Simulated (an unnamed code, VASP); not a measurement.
Given: the input of a run of VASP 6.6.1 on SnN2F2.

File INCAR:

```
SYSTEM = SnN2F2
  PREC = Accurate
  ENCUT = 500
  EDIFF = 1E-6
  ISMEAR = 0
  SIGMA = 0.05
  LREAL = .False.
  LASPH = .True.
  NELM = 80
  ALGO = Normal
  ISIF = 2
  LWAVE = .False.
  LCHARG = .False.
  NBANDS = 22
```

KPOINTS

```
regular mesh
0
Gamma
  6 6 8
  0 0 0
```

The input POSCAR:

```
SnN2F2
1.0
    4.3970390000     -2.6470130000      0.0000000000
    4.3970390000      2.6470130000      0.0000000000
   -1.2529480000      0.0000000000      3.5211200000
Sn F N
1 2 2
Direct
    0.0000000000      0.0000000000      0.0000000000
    0.1723560000      0.1723560000      0.6365290000
    0.8276440000      0.8276440000      0.3634710000
    0.4619940000      0.4619940000      0.0939310000
    0.5380060000      0.5380060000      0.9060690000
```

Potentials or basis: VASP PAW LDA potentials, release 64 (Sn, F, N).

The run is started by

```sh
$ cat potpaw_LDA.64/Sn/POTCAR potpaw_LDA.64/F/POTCAR potpaw_LDA.64/N/POTCAR > POTCAR
$ mpirun -np 1 vasp_std > vasp.out
```

Task: Translate it to the unnamed code. Potentials there: unnamed-code PAW.

Result: As run (the cutoff follows the program's own potentials):

File input.yaml:

```yaml
crystal:
  lattice:
    - [4.397039, -2.647013, 0.0]
    - [4.397039, 2.647013, 0.0]
    - [-1.252948, 0.0, 3.52112]
  atoms:
    - { symbol: Sn, position: [0.0, 0.0, 0.0] }
    - { symbol: F, position: [0.172356, 0.172356, 0.636529] }
    - { symbol: F, position: [0.827644, 0.827644, 0.363471] }
    - { symbol: "N", position: [0.461994, 0.461994, 0.093931] }
    - { symbol: "N", position: [0.538006, 0.538006, 0.906069] }
hamiltonian:
  xc: lda
  pseudopotentials: { kind: paw }
kpoints:
  mp_grid: { grid: [6, 6, 8] }
scf:
  occupations: { method: gaussian, width: 0.05 }
output:
  forces: true
  stress: true
  eigenvalues: true
```

Potentials or basis: unnamed-code PAW.

Launch:

```sh
$ dft run input.yaml --threads 1 --pin off --max-ram 3584MiB --backend cpu --events-out ev --progress --plain --runs-dir out
```

Both were run:

|  | VASP | unnamed code | unnamed code less VASP |
| --- | --- | --- | --- |
| gap on the k mesh at the Fermi level (eV) | 0.97 | 1.00 | +0.028 |
| least direct gap on the mesh (eV) | 0.97 | 1.00 | +0.028 |
| pressure (GPa) | -0.6 | -0.8 | -0.17 |
| largest component of the traceless stress (GPa) | 11.40 | 12.17 | +0.775 |
| rms of the force components (eV/Å) | 0.507 | 0.914 | +0.4066 |

Atom by atom the forces differ by 0.423 eV/Å (rms over components). One of these differences is far larger than is usual between the two programs; its cause wasn't traced. The two sets of potentials don't hold the same shells in valence.

Caveats: spin-orbit coupling is left out, which moves the levels of the heavy elements; forces of over 1 eV/Å show positions far from the minimum, so gaps and moduli don't describe the material at rest; the standard files for N, O and F lose accuracy on very short bonds (VASP); the pressure holds a Pulay correction of +0.7 GPa for the finite cutoff (unnamed code); the PAW data sets come from PBE, with cores solved anew for the run's functional, which leaves a small shift of forces and pressure (unnamed code). Expect the measured gap to be larger: semilocal functionals such as LDA lack the derivative discontinuity. A k mesh can miss the band edges.

How long it took:

- unnamed code: 9.1 s of wall time on 1 thread of an Intel Xeon at 2.3 GHz, started by `dft run input.yaml --threads 1 --pin off --max-ram 3584MiB --backend cpu --events-out ev --progress --plain --runs-dir out`.

Each run was timed once on a shared host, so it is rough. A time includes anything else that the run computed. The unnamed code was a development build. These times show the scale of the cost.
